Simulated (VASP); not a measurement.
# KRb3 in VASP: relaxation of the atoms with PBEsol

Aim: the relaxation of the atoms of KRb3 with PBEsol.

Everything below comes from runs of VASP 6.6.1. Logs are shortened: lines on timing, memory, paths and dates and some standing lists are left out, and cuts for length are marked.

## Step 1: The cell of the first run

The cell holds a slab with vacuum, 4 atoms: a = 4.972 Å, b = 4.972 Å, c = 26.032 Å, α = 90.00°, β = 90.00°, γ = 90.00°.

## Step 2: Relaxation of the atoms, PBEsol

INCAR

```
ALGO = Normal
DIPOL = 0.5 0.5 0.528
EDIFF = 1E-6
EDIFFG = -0.02
ENCUT = 520
GGA = PS
IBRION = 2
IDIPOL = 3
ISIF = 2
ISMEAR = 0
KPAR = 4
LASPH = True
LCHARG = False
LDIPOL = True
LREAL = False
LWAVE = False
NELM = 100
NSW = 45
PREC = Accurate
SIGMA = 0.1
```

KPOINTS

```
k-points
0
Gamma
  6 6 1
```

POSCAR

```
KRb3
1.0
    4.9721469186      0.0000000000      0.0000000000
    0.0000000000      4.9721469186      0.0000000000
    0.0000000000      0.0000000000     26.0316776064
Rb K
3 1
Selective dynamics
Direct
    0.5000000000      0.5000000000      0.3265252485  F F F
    0.0000000000      0.0000000000      0.4615852649  F F F
    0.5000000000      0.5000000000      0.5966452812  F F F
    0.5000000000      1.0000000000      0.7287919700  F F T
```

Potentials or basis: VASP PAW PBE potentials, release 64 (Rb_sv, K_sv).

The run is started by

```bash
$ cat potpaw_PBE.64/Rb_sv/POTCAR potpaw_PBE.64/K_sv/POTCAR > POTCAR
$ mpirun -np 4 vasp_std > vasp.out
```

OUTCAR:

```text
EDIFF = 1E-6
   EDIFFG = -0.02
   ENCUT = 520
   GGA = PS
   IBRION = 2
   ISIF = 2
   ISMEAR = 0
   LASPH = True
   LREAL = False
   NELM = 100
   NSW = 45
   PREC = Accurate

 ion  position               nearest neighbor table
   1  0.500  0.500  0.327-   2 4.97   2 4.97   2 4.97   2 4.97
   2  0.000  0.000  0.462-   3 4.97   3 4.97   3 4.97   3 4.97   1 4.97   1 4.97   1 4.97   1 4.97

   3  0.500  0.500  0.597-   4 4.24   4 4.24   2 4.97   2 4.97   2 4.97   2 4.97
   4  0.500  0.000  0.729-   3 4.24   3 4.24

  LATTYP: Found a simple tetragonal cell.
 ALAT       =     4.9721469186
 C/A-ratio  =     5.2355004855

  Lattice vectors:

 A1 = (   4.9721469186,   0.0000000000,   0.0000000000)
 A2 = (   0.0000000000,   4.9721469186,   0.0000000000)
 A3 = (   0.0000000000,   0.0000000000,  26.0316776064)

Analysis of symmetry for initial positions (statically):
=====================================================================
 Subroutine PRICEL returns:
 Original cell was already a primitive cell.

 Routine SETGRP: Setting up the symmetry group for a
 simple tetragonal supercell.

 Subroutine GETGRP returns: Found  4 space group operations
 (whereof  4 operations were pure point group operations)
 out of a pool of 16 trial point group operations.

The static configuration has the point symmetry C_2v.

Analysis of symmetry for dynamics (positions and initial velocities):
=====================================================================
 Subroutine PRICEL returns:
 Original cell was already a primitive cell.

 Routine SETGRP: Setting up the symmetry group for a
 simple tetragonal supercell.

 Subroutine GETGRP returns: Found  4 space group operations
 (whereof  4 operations were pure point group operations)
 out of a pool of 16 trial point group operations.

The dynamic configuration has the point symmetry C_2v.

Analysis of constrained symmetry for selective dynamics:
=====================================================================
 Subroutine PRICEL returns:
 Original cell was already a primitive cell.

 Routine SETGRP: Setting up the symmetry group for a
 simple tetragonal supercell.

 Subroutine GETGRP returns: Found  4 space group operations
 (whereof  4 operations were pure point group operations)
 out of a pool of 16 trial point group operations.

The constrained configuration has the point symmetry C_2v.

 Subroutine INISYM returns: Found  4 space group operations
 (whereof  4 operations are pure point group operations),
 and found     1 'primitive' translations

----------------------------------------------------------------------------------------

                                     Primitive cell

  volume of cell :     643.5615

  direct lattice vectors                    reciprocal lattice vectors
     4.972146919  0.000000000  0.000000000     0.201120364  0.000000000  0.000000000
     0.000000000  4.972146919  0.000000000     0.000000000  0.201120364  0.000000000
     0.000000000  0.000000000 26.031677606     0.000000000  0.000000000  0.038414735

  length of vectors
     4.972146919  4.972146919 26.031677606     0.201120364  0.201120364  0.038414735

  position of ions in fractional coordinates (direct lattice)
     0.500000000  0.500000000  0.326525248
     0.000000000  0.000000000  0.461585265
     0.500000000  0.500000000  0.596645281
     0.500000000  0.000000000  0.728791970

  ion indices of the primitive-cell ions
   primitive index   ion index
                 1           1
                 2           2
                 3           3
                 4           4

----------------------------------------------------------------------------------------

 KPOINTS: k-points

Automatic generation of k-mesh.
 Grid dimensions read from file:
 generate k-points for:    6    6    1

 Generating k-lattice:

  Cartesian coordinates                     Fractional coordinates (reciprocal lattice)
     0.033520061  0.000000000  0.000000000     0.166666667  0.000000000  0.000000000
     0.000000000  0.033520061  0.000000000     0.000000000  0.166666667  0.000000000
     0.000000000  0.000000000  0.038414735     0.000000000  0.000000000  1.000000000

  Length of vectors
     0.033520061  0.033520061  0.038414735

  Shift w.r.t. Gamma in fractional coordinates (k-lattice)
     0.000000000  0.000000000  0.000000000

 Subroutine IBZKPT returns following result:
 ===========================================

 Found     16 irreducible k-points:

 Following reciprocal coordinates:
            Coordinates               Weight
  0.000000  0.000000  0.000000      1.000000
  0.166667  0.000000  0.000000      2.000000
  0.000000  0.166667  0.000000      2.000000
  0.333333  0.000000  0.000000      2.000000
  0.000000  0.333333  0.000000      2.000000
  0.500000  0.000000  0.000000      1.000000
[... 8 lines left out ...]
 -0.333333  0.500000  0.000000      2.000000
  0.500000  0.500000  0.000000      1.000000
   k-points           NKPTS =     16   k-points in BZ     NKDIM =     16   number of bands    NBANDS=     22
   number of dos      NEDOS =    301   number of ions     NIONS =      4
   total plane-waves  NPLWV = 313600
   dimension x,y,z NGX =    40 NGY =   40 NGZ =  196
   dimension x,y,z NGXF=    80 NGYF=   80 NGZF=  392
   ions per type =               3   1
   NGX,Y,Z   is equivalent  to a cutoff of  13.37, 13.37, 12.52 a.u.
   NGXF,Y,Z  is equivalent  to a cutoff of  26.75, 26.75, 25.03 a.u.
 SYSTEM =  unknown system
   PREC   = accura    normal or accurate (medium, high low for compatibility)
   ISTART =      0    job   : 0-new  1-cont  2-samecut
   ICHARG =      2    charge: 1-file 2-atom 10-const
   ISPIN  =      1    spin polarized calculation?
   LNONCOLLINEAR =      F non collinear calculations
   LSORBIT =      F    spin-orbit coupling
   LASPH  =      T    aspherical Exc in radial PAW
   ENCUT  =  520.0 eV  38.22 Ry    6.18 a.u.   9.24  9.24 48.40*2*pi/ulx,y,z
   NELM   =    100;   NELMIN=  2; NELMDL= -5     # of ELM steps
   EDIFF  = 0.1E-05   stopping-criterion for ELM
   LREAL  =      F    real-space projection
   EDIFFG = -.2E-01   stopping-criterion for IOM
   NSW    =     45    number of steps for IOM
   IBRION =      2    ionic relax: 0-MD 1-quasi-New 2-CG
   NFREE  =      1    steps in history (QN), initial steepest desc. (CG)
   ISIF   =      2    stress and relaxation
   ISYM   =      2    0-nonsym 1-usesym 2-fastsym
   POTIM  = 0.5000    time-step for ionic-motion
   TEBEG  =    0.0;   TEEND  =   0.0 temperature during run
   PSTRESS=    0.0 pullay stress
   NELECT =      36.0000    total number of electrons
   NUPDOWN=      -1.0000    fix difference up-down
   EMIN   =  10.00;   EMAX   =-10.00  energy-range for DOS
   EFERMI =   0.00;   METHOD = LEGACY
   ISMEAR =     0;   SIGMA  =   0.10  broadening in eV -4-tet -1-fermi 0-gaus
   EFERMI_NEDOS =   21; number of points for ismear=-14 and -15
   IALGO  =     38    algorithm
   IMIX   =      4    mixing-type and parameters
     AMIX     =   0.40;   BMIX     =  1.00
     AMIX_MAG =   1.60;   BMIX_MAG =  1.00
  volume/ion in A,a.u.               =     160.89      1085.74
  Fermi-wavevector in a.u.,A,eV,Ry     =   0.626103  1.183163  5.333548  0.392005
  Thomas-Fermi vector in A             =   1.687239
   LORBIT       =      0    0 simple, 1 ext, 2 COOP (PROOUT), +10 PAW based schemes
   GGA     = PS    functional components
   LHFCALC =     F    Hartree Fock is set to
   AEXX    =    0.0000 exact exchange contribution
   IVDW    =     0    specifies the selected vdW correction
   LEPSILON=     F    determine dielectric tensor
   LRPA    =     F    only Hartree local field effects (RPA)
 conjugate gradient relaxation of ions
 non-spin polarized calculation
 Gauss-broadening in eV      SIGMA  =   0.10
  energy-cutoff  :      520.00
  volume of cell :      643.56
 maximum number of plane-waves:     17360
 NGX is ok and might be reduce to    40
   NGX = 19   NGY = 19   NGZ = 97

--------------------------------------- Ionic step        1  -------------------------------------------

 number of electron      36.0000000 magnetization

 Free energy of the ion-electron system (eV)
  ---------------------------------------------------
  ext. energy  EPLUGINS =         0.00000000
  ---------------------------------------------------
  free energy    TOTEN  =        -3.72170403 eV

  energy without entropy =       -3.69332116  energy(sigma->0) =       -3.70751259

------------------------ aborting loop because EDIFF is reached ----------------------------------------

  FORCE on cell =-STRESS in cart. coord.  units (eV):
  Direction    XX          YY          ZZ          XY          YZ          ZX
  --------------------------------------------------------------------------------------
  -------------------------------------------------------------------------------------
  Total       -0.6144643     -0.1603914      0.2651348      0.0000000      0.0000000      0.0000000
  in kB       -1.5297384     -0.3993022      0.6600659      0.0000000      0.0000000      0.0000000
  external PRESSURE =      -0.4229915 kB  Pullay stress =       0.0000000 kB
[... 103 lines left out ...]
 number of electron      35.9999999 magnetization

------------------------ aborting loop because EDIFF is reached ----------------------------------------

 vacuum level on the upper side and lower side of the slab       (xc-potential included)        -0.265         0.490

  FORCE on cell =-STRESS in cart. coord.  units (eV):
  Direction    XX          YY          ZZ          XY          YZ          ZX
  --------------------------------------------------------------------------------------
  -------------------------------------------------------------------------------------
  Total       -0.6086053     -0.2084438      0.2103065      0.0000000      0.0000000      0.0000000
  in kB       -1.5151521     -0.5189309      0.5235682      0.0000000      0.0000000      0.0000000
  external PRESSURE =      -0.5035049 kB  Pullay stress =       0.0000000 kB
[... 95 lines left out ...]
  FREE ENERGIE OF THE ION-ELECTRON SYSTEM (eV)
  ---------------------------------------------------
  free  energy   TOTEN  =        -3.7401232119 eV

  energy  without entropy=       -3.7097148644  energy(sigma->0) =       -3.72491904

 dipolmoment           0.000000      0.000000     -0.000642 electrons x Angstroem

--------------------------------------- Ionic step        7  -------------------------------------------

 number of electron      35.9999999 magnetization

------------------------ aborting loop because EDIFF is reached ----------------------------------------
[... 33 lines left out ...]
--------------------------------------- Ionic step        8  -------------------------------------------

 number of electron      35.9999999 magnetization

 dipolmoment           0.000000      0.000000      0.015832 electrons x Angstroem

 Free energy of the ion-electron system (eV)
  ---------------------------------------------------
  ext. energy  EPLUGINS =         0.00000000
  ---------------------------------------------------
  free energy    TOTEN  =        -3.74279507 eV

  energy without entropy =       -3.71093772  energy(sigma->0) =       -3.72686639

 E-fermi :  -0.9838     XC(G=0):  -3.5339

 val. band max:       -0.9856719121   @ k =  -0.1667   0.5000   0.0000
 cond. band min:      -0.9776773826   @ k =   0.3333   0.3333   0.0000
 fundamental gap:      0.0079945295
 Fermi energy:        -0.9838185583

 k-point     1 :       0.0000    0.0000    0.0000
  band No.  band energies     occupation
      1     -33.4625      2.00000
      2     -30.0980      2.00000
      3     -29.8663      2.00000
      4     -29.7820      2.00000
      5     -17.0175      2.00000
      6     -16.9783      2.00000
[... 389 lines left out ...]
     21       0.4834      0.00000
     22       0.4912      0.00000

------------------------ aborting loop because EDIFF is reached ----------------------------------------

 vacuum level on the upper side and lower side of the slab       (xc-potential included)        -0.101        -0.644

  FORCE on cell =-STRESS in cart. coord.  units (eV):
  Direction    XX          YY          ZZ          XY          YZ          ZX
  --------------------------------------------------------------------------------------
  -------------------------------------------------------------------------------------
  Total       -0.5959655     -0.4599123     -0.1105254      0.0000000      0.0000000      0.0000000
  in kB       -1.4836847     -1.1449737     -0.2751583      0.0000000      0.0000000      0.0000000
  external PRESSURE =      -0.9679389 kB  Pullay stress =       0.0000000 kB
[... 19 lines left out ...]
  FREE ENERGIE OF THE ION-ELECTRON SYSTEM (eV)
  ---------------------------------------------------
  free  energy   TOTEN  =        -3.7427950704 eV

  energy  without entropy=       -3.7109377179  energy(sigma->0) =       -3.72686639

 reached required accuracy - stopping structural energy minimisation

 vacuum level on the upper side and lower side of the slab         1.180         0.350
```

It took 7.3 min on 4 MPI ranks of Intel Xeon Platinum 8375C at 2.90GHz (Ice Lake), shared host; peak memory 0.85 GiB.

Results:

| Quantity | Value |
| --- | --- |
| Free energy | -3.7428 eV |
| Energy gained by relaxing | 5.3 meV/atom |
| Ionic steps | 8 |
| Band gap on the k mesh | zero (bands 18 and 19 overlap by 1.61 eV) |

The path:
```csv
step,energy change (eV),largest force on free atoms (eV/Å),pressure (GPa)
1,0.0000,0.1139,-0.04
2,-0.0006,0.1119,-0.04
3,-0.0024,0.1045,-0.05
4,-0.0057,0.0958,-0.05
5,-0.0113,0.0730,-0.06
6,-0.0184,0.0363,-0.08
7,-0.0200,0.0202,-0.11
8,-0.0211,0.0030,-0.10
```

Final structure:
```
Rb K
1.0
     4.97215    0.00000    0.00000
     0.00000    4.97215    0.00000
     0.00000    0.00000   26.03168
Rb K
3 1
Direct
  0.50000 0.50000 0.32653
  0.00000 0.00000 0.46159
  0.50000 0.50000 0.59665
  0.50000 0.00000 0.74502
```

Caveat: the PAW data sets were made with another functional, which shifts forces and pressure a little.
